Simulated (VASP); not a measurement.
# CaPb3Se4 (P1) in VASP: single point with PBEsol

Aim: the single point of CaPb3Se4 with PBEsol.

Program: VASP 6.6.1. These are calculated values, not measurements. Logs are shortened: lines on timing, memory, paths and dates and some standing lists are left out, and cuts for length are marked.

### 1 The cell of the first run

The typed cell holds 16 atoms: a = 8.940 Å, b = 8.951 Å, c = 8.951 Å, α = 60.09°, β = 60.04°, γ = 60.04°.

### 2 Single point, PBEsol

Contents of INCAR:

```
PREC = Accurate
ENCUT = 520
EDIFF = 1E-6
ISMEAR = -1
SIGMA = 0.2241
LREAL = Auto
LASPH = True
NELM = 60
ALGO = Normal
ISIF = 2
LWAVE = False
LCHARG = False
GGA = PS
NBANDS = 90
```

Contents of KPOINTS:

```
Automatic mesh
0
Gamma
  2 2 2
  0.5 0.5 0.5
```

Contents of POSCAR:

```
CaPb3Se4
1.0
    0.0000000000      0.0000000000      8.9398105178
   -4.4814753951     -6.3289264927      4.4699052589
    4.4814753951     -6.3289264927      4.4699052589
Ca Pb Se
2 6 8
Direct
    0.0040224575      0.5429146103      0.4584515783
    0.4444583225      0.5438784489      0.5217926420
    0.0284848578     -0.0313695612      0.4832569394
    0.5288788212     -0.0243938486      0.5003246409
    0.5002941706      0.4799891648      0.0055152890
   -0.0183675634      0.5100680144      0.0043577739
   -0.0157650618      0.0110635091      0.0014706861
    0.5219661605     -0.0037978337     -0.0263854842
    0.1833616140      0.2929086310      0.3230504901
    0.7448493736      0.2678611746      0.2227804853
    0.7790008626      0.7473325099      0.7282434840
    0.2709595333      0.7442002739      0.7980736032
    0.1987810995      0.3119850659      0.7199092067
    0.7291835226      0.2707549683      0.7719278638
    0.2227142135      0.7384049843      0.2716441934
    0.7779377578      0.7358382962      0.2569406541
```

Potentials or basis: VASP PAW PBE potentials, release 64 (Ca_sv, Pb_d, Se).

The run is started by

```sh
cat potpaw_PBE.64/Ca_sv/POTCAR potpaw_PBE.64/Pb_d/POTCAR potpaw_PBE.64/Se/POTCAR > POTCAR
mpirun -np 1 vasp_std > vasp.out
```

OUTCAR:

```text
PREC = Accurate
   ENCUT = 520
   EDIFF = 1E-6
   ISMEAR = -1
   LREAL = Auto
   LASPH = True
   NELM = 60
   ISIF = 2
   GGA = PS

 ion  position               nearest neighbor table
   1  0.004  0.543  0.458-   9 2.50  15 2.63  16 2.71  13 2.90
   2  0.444  0.544  0.522-
   3  0.028  0.969  0.483-  15 2.81  11 2.98   9 3.21  10 3.45
   4  0.529  0.976  0.500-  11 3.03  16 3.06  12 3.14  10 3.24   9 3.43
   5  0.500  0.480  0.006-  12 2.80  14 2.81  10 2.93   9 3.30  15 3.32  11 3.46
   6  0.982  0.510  0.004-  10 3.04  16 3.05  11 3.05  13 3.09   9 3.36  12 3.36
   7  0.984  0.011  0.001-  12 3.03  10 3.03  16 3.07  14 3.07  15 3.23  13 3.29
   8  0.522  0.996  0.974-  14 3.08  11 3.13  16 3.42
   9  0.183  0.293  0.323-   1 2.50   3 3.21   5 3.30   6 3.36   4 3.43
  10  0.745  0.268  0.223-   5 2.93   7 3.03   6 3.04   4 3.24   3 3.45
  11  0.779  0.747  0.728-   3 2.98   4 3.03   6 3.05   8 3.13   5 3.46
  12  0.271  0.744  0.798-   5 2.80   7 3.03   4 3.14   6 3.36
  13  0.199  0.312  0.720-   1 2.90   6 3.09   7 3.29
  14  0.729  0.271  0.772-   5 2.81   7 3.07   8 3.08
  15  0.223  0.738  0.272-   1 2.63   3 2.81   7 3.23   5 3.32
  16  0.778  0.736  0.257-   1 2.71   6 3.05   4 3.06   7 3.07   8 3.42

  LATTYP: Found a body centered orthorhombic cell.
 ALAT       =     8.9398105178
 B/A-ratio  =     1.0025884522
 C/A-ratio  =     1.4158972341

  Lattice vectors:

 A1 = (   4.4814753951,   6.3289264927,  -4.4699052589)
 A2 = (  -4.4814753951,   6.3289264927,   4.4699052589)
 A3 = (   4.4814753951,  -6.3289264927,   4.4699052589)

Analysis of symmetry for initial positions (statically):
=====================================================================
 Subroutine PRICEL returns:
 Original cell was already a primitive cell.

 Routine SETGRP: Setting up the symmetry group for a
 body centered orthorhombic supercell.

 Subroutine GETGRP returns: Found  1 space group operations
 (whereof  1 operations were pure point group operations)
 out of a pool of  8 trial point group operations.

The static configuration has the point symmetry C_1 .

Analysis of symmetry for dynamics (positions and initial velocities):
=====================================================================
 Subroutine PRICEL returns:
 Original cell was already a primitive cell.

 Routine SETGRP: Setting up the symmetry group for a
 body centered orthorhombic supercell.

 Subroutine GETGRP returns: Found  1 space group operations
 (whereof  1 operations were pure point group operations)
 out of a pool of  8 trial point group operations.

The dynamic configuration has the point symmetry C_1 .

 Subroutine INISYM returns: Found  1 space group operations
 (whereof  1 operations are pure point group operations),
 and found     1 'primitive' translations

----------------------------------------------------------------------------------------

                                     Primitive cell

  volume of cell :     507.1184

  direct lattice vectors                    reciprocal lattice vectors
     0.000000000  0.000000000  8.939810518     0.000000000  0.079002340  0.111859194
    -4.481475395 -6.328926493  4.469905259    -0.111570399 -0.079002340  0.000000000
     4.481475395 -6.328926493  4.469905259     0.111570399 -0.079002340  0.000000000

  length of vectors
     8.939810518  8.950920919  8.950920919     0.136944693  0.136708901  0.136708901

  position of ions in fractional coordinates (direct lattice)
     0.004022457  0.542914610  0.458451578
     0.444458322  0.543878449  0.521792642
     0.028484858  0.968630439  0.483256939
     0.528878821  0.975606151  0.500324641
     0.500294171  0.479989165  0.005515289
     0.981632437  0.510068014  0.004357774
[... 8 lines left out ...]
     0.222714213  0.738404984  0.271644193
     0.777937758  0.735838296  0.256940654

  ion indices of the primitive-cell ions
   primitive index   ion index
                 1           1
                 2           2
                 3           3
                 4           4
                 5           5
                 6           6
[... 8 lines left out ...]
                15          15
                16          16

----------------------------------------------------------------------------------------

 KPOINTS: Automatic mesh

Automatic generation of k-mesh.
 Grid dimensions read from file:
 generate k-points for:    2    2    2

 Generating k-lattice:

  Cartesian coordinates                     Fractional coordinates (reciprocal lattice)
     0.000000000  0.039501170  0.055929597     0.500000000  0.000000000  0.000000000
    -0.055785200 -0.039501170  0.000000000     0.000000000  0.500000000  0.000000000
     0.055785200 -0.039501170  0.000000000     0.000000000  0.000000000  0.500000000

  Length of vectors
     0.068472347  0.068354451  0.068354451

  Shift w.r.t. Gamma in fractional coordinates (k-lattice)
     0.500000000  0.500000000  0.500000000

 Subroutine IBZKPT returns following result:
 ===========================================

 Found      8 irreducible k-points:

 Following reciprocal coordinates:
            Coordinates               Weight
  0.250000  0.250000  0.250000      2.000000
  0.250000  0.000000  0.000000      2.000000
 -0.250000  0.250000  0.250000      2.000000
 -0.250000  0.500000  0.500000      2.000000
  0.250000 -0.250000  0.250000      2.000000
  0.250000  0.500000  0.000000      2.000000
 -0.250000 -0.250000  0.250000      2.000000
 -0.250000  0.000000  0.500000      2.000000
   k-points           NKPTS =      8   k-points in BZ     NKDIM =      8   number of bands    NBANDS=     90
   number of dos      NEDOS =    301   number of ions     NIONS =     16
   total plane-waves  NPLWV = 343000
   dimension x,y,z NGX =    70 NGY =   70 NGZ =   70
   dimension x,y,z NGXF=   140 NGYF=  140 NGZF=  140
   ions per type =               2   6   8
   NGX,Y,Z   is equivalent  to a cutoff of  13.02, 13.00, 13.00 a.u.
   NGXF,Y,Z  is equivalent  to a cutoff of  26.03, 26.00, 26.00 a.u.
 SYSTEM =  unknown system
   PREC   = accura    normal or accurate (medium, high low for compatibility)
   ISTART =      0    job   : 0-new  1-cont  2-samecut
   ICHARG =      2    charge: 1-file 2-atom 10-const
   ISPIN  =      1    spin polarized calculation?
   LNONCOLLINEAR =      F non collinear calculations
   LSORBIT =      F    spin-orbit coupling
   LASPH  =      T    aspherical Exc in radial PAW
   ENCUT  =  520.0 eV  38.22 Ry    6.18 a.u.  16.62 16.64 16.64*2*pi/ulx,y,z
   NELM   =     60;   NELMIN=  2; NELMDL= -5     # of ELM steps
   EDIFF  = 0.1E-05   stopping-criterion for ELM
   LREAL  =      T    real-space projection
   EDIFFG = 0.1E-04   stopping-criterion for IOM
   NSW    =      0    number of steps for IOM
   IBRION =     -1    ionic relax: 0-MD 1-quasi-New 2-CG
   NFREE  =      0    steps in history (QN), initial steepest desc. (CG)
   ISIF   =      2    stress and relaxation
   ISYM   =      2    0-nonsym 1-usesym 2-fastsym
   POTIM  = 0.5000    time-step for ionic-motion
   TEBEG  =    0.0;   TEEND  =   0.0 temperature during run
   PSTRESS=    0.0 pullay stress
   NELECT =     152.0000    total number of electrons
   NUPDOWN=      -1.0000    fix difference up-down
   EMIN   =  10.00;   EMAX   =-10.00  energy-range for DOS
   EFERMI =   0.00;   METHOD = LEGACY
   ISMEAR =    -1;   SIGMA  =   0.22  broadening in eV -4-tet -1-fermi 0-gaus
   EFERMI_NEDOS =   21; number of points for ismear=-14 and -15
   IALGO  =     38    algorithm
   IMIX   =      4    mixing-type and parameters
     AMIX     =   0.40;   BMIX     =  1.00
     AMIX_MAG =   1.60;   BMIX_MAG =  1.00
  volume/ion in A,a.u.               =      31.69       213.89
  Fermi-wavevector in a.u.,A,eV,Ry     =   1.095602  2.070388 16.331674  1.200344
  Thomas-Fermi vector in A             =   2.231929
   LORBIT       =      0    0 simple, 1 ext, 2 COOP (PROOUT), +10 PAW based schemes
   GGA     = PS    functional components
   LHFCALC =     F    Hartree Fock is set to
   AEXX    =    0.0000 exact exchange contribution
   IVDW    =     0    specifies the selected vdW correction
   LEPSILON=     F    determine dielectric tensor
   LRPA    =     F    only Hartree local field effects (RPA)
 non-spin polarized calculation
  energy-cutoff  :      520.00
  volume of cell :      507.12
 maximum number of plane-waves:     13668
 NGX is ok and might be reduce to    70
   NGX = 33   NGY = 33   NGZ = 33

 number of electron     152.0000005 magnetization

 Free energy of the ion-electron system (eV)
  ---------------------------------------------------
  ext. energy  EPLUGINS =         0.00000000
  ---------------------------------------------------
  free energy    TOTEN  =       -69.87807792 eV

  energy without entropy =      -69.65389687  energy(sigma->0) =      -69.76598740

 E-fermi :   3.6953     XC(G=0):  -9.0314

 val. band max:        2.9608238644   @ k =  -0.2500   0.0000   0.5000
 cond. band min:       4.2491069545   @ k =   0.2500   0.2500   0.2500
 fundamental gap:      1.2882830900
 Fermi energy:         3.6953368181

 k-point     1 :       0.2500    0.2500    0.2500
  band No.  band energies     occupation
      1     -37.9370      2.00000
      2     -36.1234      2.00000
      3     -19.0268      2.00000
      4     -18.9917      2.00000
      5     -18.9637      2.00000
      6     -17.3982      2.00000
[... 80 lines left out ...]
     87       6.1716      0.00003
     88       6.2413      0.00002

 k-point     2 :       0.2500    0.0000    0.0000
  band No.  band energies     occupation
      1     -37.9370      2.00000
      2     -36.1234      2.00000
      3     -19.0268      2.00000
      4     -18.9917      2.00000
      5     -18.9637      2.00000
      6     -17.3982      2.00000
[... 535 lines left out ...]
     87       6.2227      0.00003
     88       6.3245      0.00002

 k-point     8 :      -0.2500    0.0000    0.5000
  band No.  band energies     occupation
      1     -37.9370      2.00000
      2     -36.1234      2.00000
      3     -19.0268      2.00000
      4     -18.9917      2.00000
      5     -18.9637      2.00000
      6     -17.3982      2.00000
[... 80 lines left out ...]
     87       6.1247      0.00004
     88       6.4457      0.00001
 [bands above 88 left out]

------------------------ aborting loop because EDIFF is reached ----------------------------------------

  FORCE on cell =-STRESS in cart. coord.  units (eV):
  Direction    XX          YY          ZZ          XY          YZ          ZX
  --------------------------------------------------------------------------------------
  -------------------------------------------------------------------------------------
  Total       -9.5564760     -3.4892526    -10.2523250      1.3506718      0.3929727      1.6805020
  in kB      -30.1924932    -11.0238582    -32.3909414      4.2672789      1.2415481      5.3093364
  external PRESSURE =     -24.5357643 kB  Pullay stress =       0.0000000 kB

 VOLUME and BASIS-vectors are now :
 -----------------------------------------------------------------------------
  energy-cutoff  :      520.00
  volume of cell :      507.12
      direct lattice vectors                 reciprocal lattice vectors
     0.000000000  0.000000000  8.939810518     0.000000000  0.079002340  0.111859194
    -4.481475395 -6.328926493  4.469905259    -0.111570399 -0.079002340  0.000000000
     4.481475395 -6.328926493  4.469905259     0.111570399 -0.079002340  0.000000000

 POSITION                                       TOTAL-FORCE (eV/Angst)
 -----------------------------------------------------------------------------------
     -0.37852     -6.33757      4.51197         1.155788     -1.862753     -0.315188
     -0.09898     -6.74455      8.73682         0.451125      0.319529      0.130907
     -2.17519     -9.18889      6.74445        -0.465454     -0.720637     -0.038570
     -2.12996     -9.34106     11.32535        -0.290846     -0.380010     -0.235826
     -2.12634     -3.07272      6.64269         0.577536     -0.348378      0.010974
     -2.26633     -3.25576     11.07504         0.442440      0.490126      0.198775
[... 8 lines left out ...]
     -2.09178     -6.39253      6.50585        -1.048208     -0.023660      1.482884
     -2.14617     -6.28322     11.39224        -0.746664     -0.553134     -1.383389
 -----------------------------------------------------------------------------------
    total drift:                                0.015985      0.000676     -0.005330

  FREE ENERGIE OF THE ION-ELECTRON SYSTEM (eV)
  ---------------------------------------------------
  free  energy   TOTEN  =       -69.8780779205 eV

  energy  without entropy=      -69.6538968746  energy(sigma->0) =      -69.76598740
```

It took 18 min on 1 thread of AMD EPYC 7R43 (Zen 3), shared host; peak memory 0.75 GiB.

Results:

```
Free energy            : -69.8781 eV
Pressure               : -2.5 GPa
Largest force          : 3.096 eV/Å
Band gap on the k mesh : 1.29 eV (least direct gap 1.39 eV)
```

Forces on the atoms (eV/Å):
```
Ca   1.156 -1.863 -0.315
Ca   0.451  0.320  0.131
Pb  -0.465 -0.721 -0.039
Pb  -0.291 -0.380 -0.236
Pb   0.578 -0.348  0.011
Pb   0.442  0.490  0.199
Pb  -0.395 -0.200  0.167
Pb  -0.358  0.088  0.183
Se   0.124  3.093  0.061
Se   0.698 -0.384  0.617
Se   0.010 -0.844 -0.268
Se  -1.037  0.821 -0.894
Se   0.684 -0.059  0.976
Se   0.199  0.564 -0.692
Se  -1.048 -0.024  1.483
Se  -0.747 -0.553 -1.383
```

Levels at points of the mesh, in eV from the valence-band top:
```csv
k point,band 72,band 73,band 74,band 75,band 76,band 77,band 78,band 79,band 80,band 81
"(0.25, 0.25, 0.25)",-0.78,-0.73,-0.64,-0.21,-0.10,1.29,1.53,1.68,1.89,2.24
```

Caveat: the atoms stand as in a frame of molecular dynamics; the PAW data sets were made with another functional, which shifts forces and pressure a little; spin-orbit coupling is left out, which moves the levels of the heavy elements; a shifted mesh leaves out Γ, where band edges can lie. A k mesh can miss the band edges.
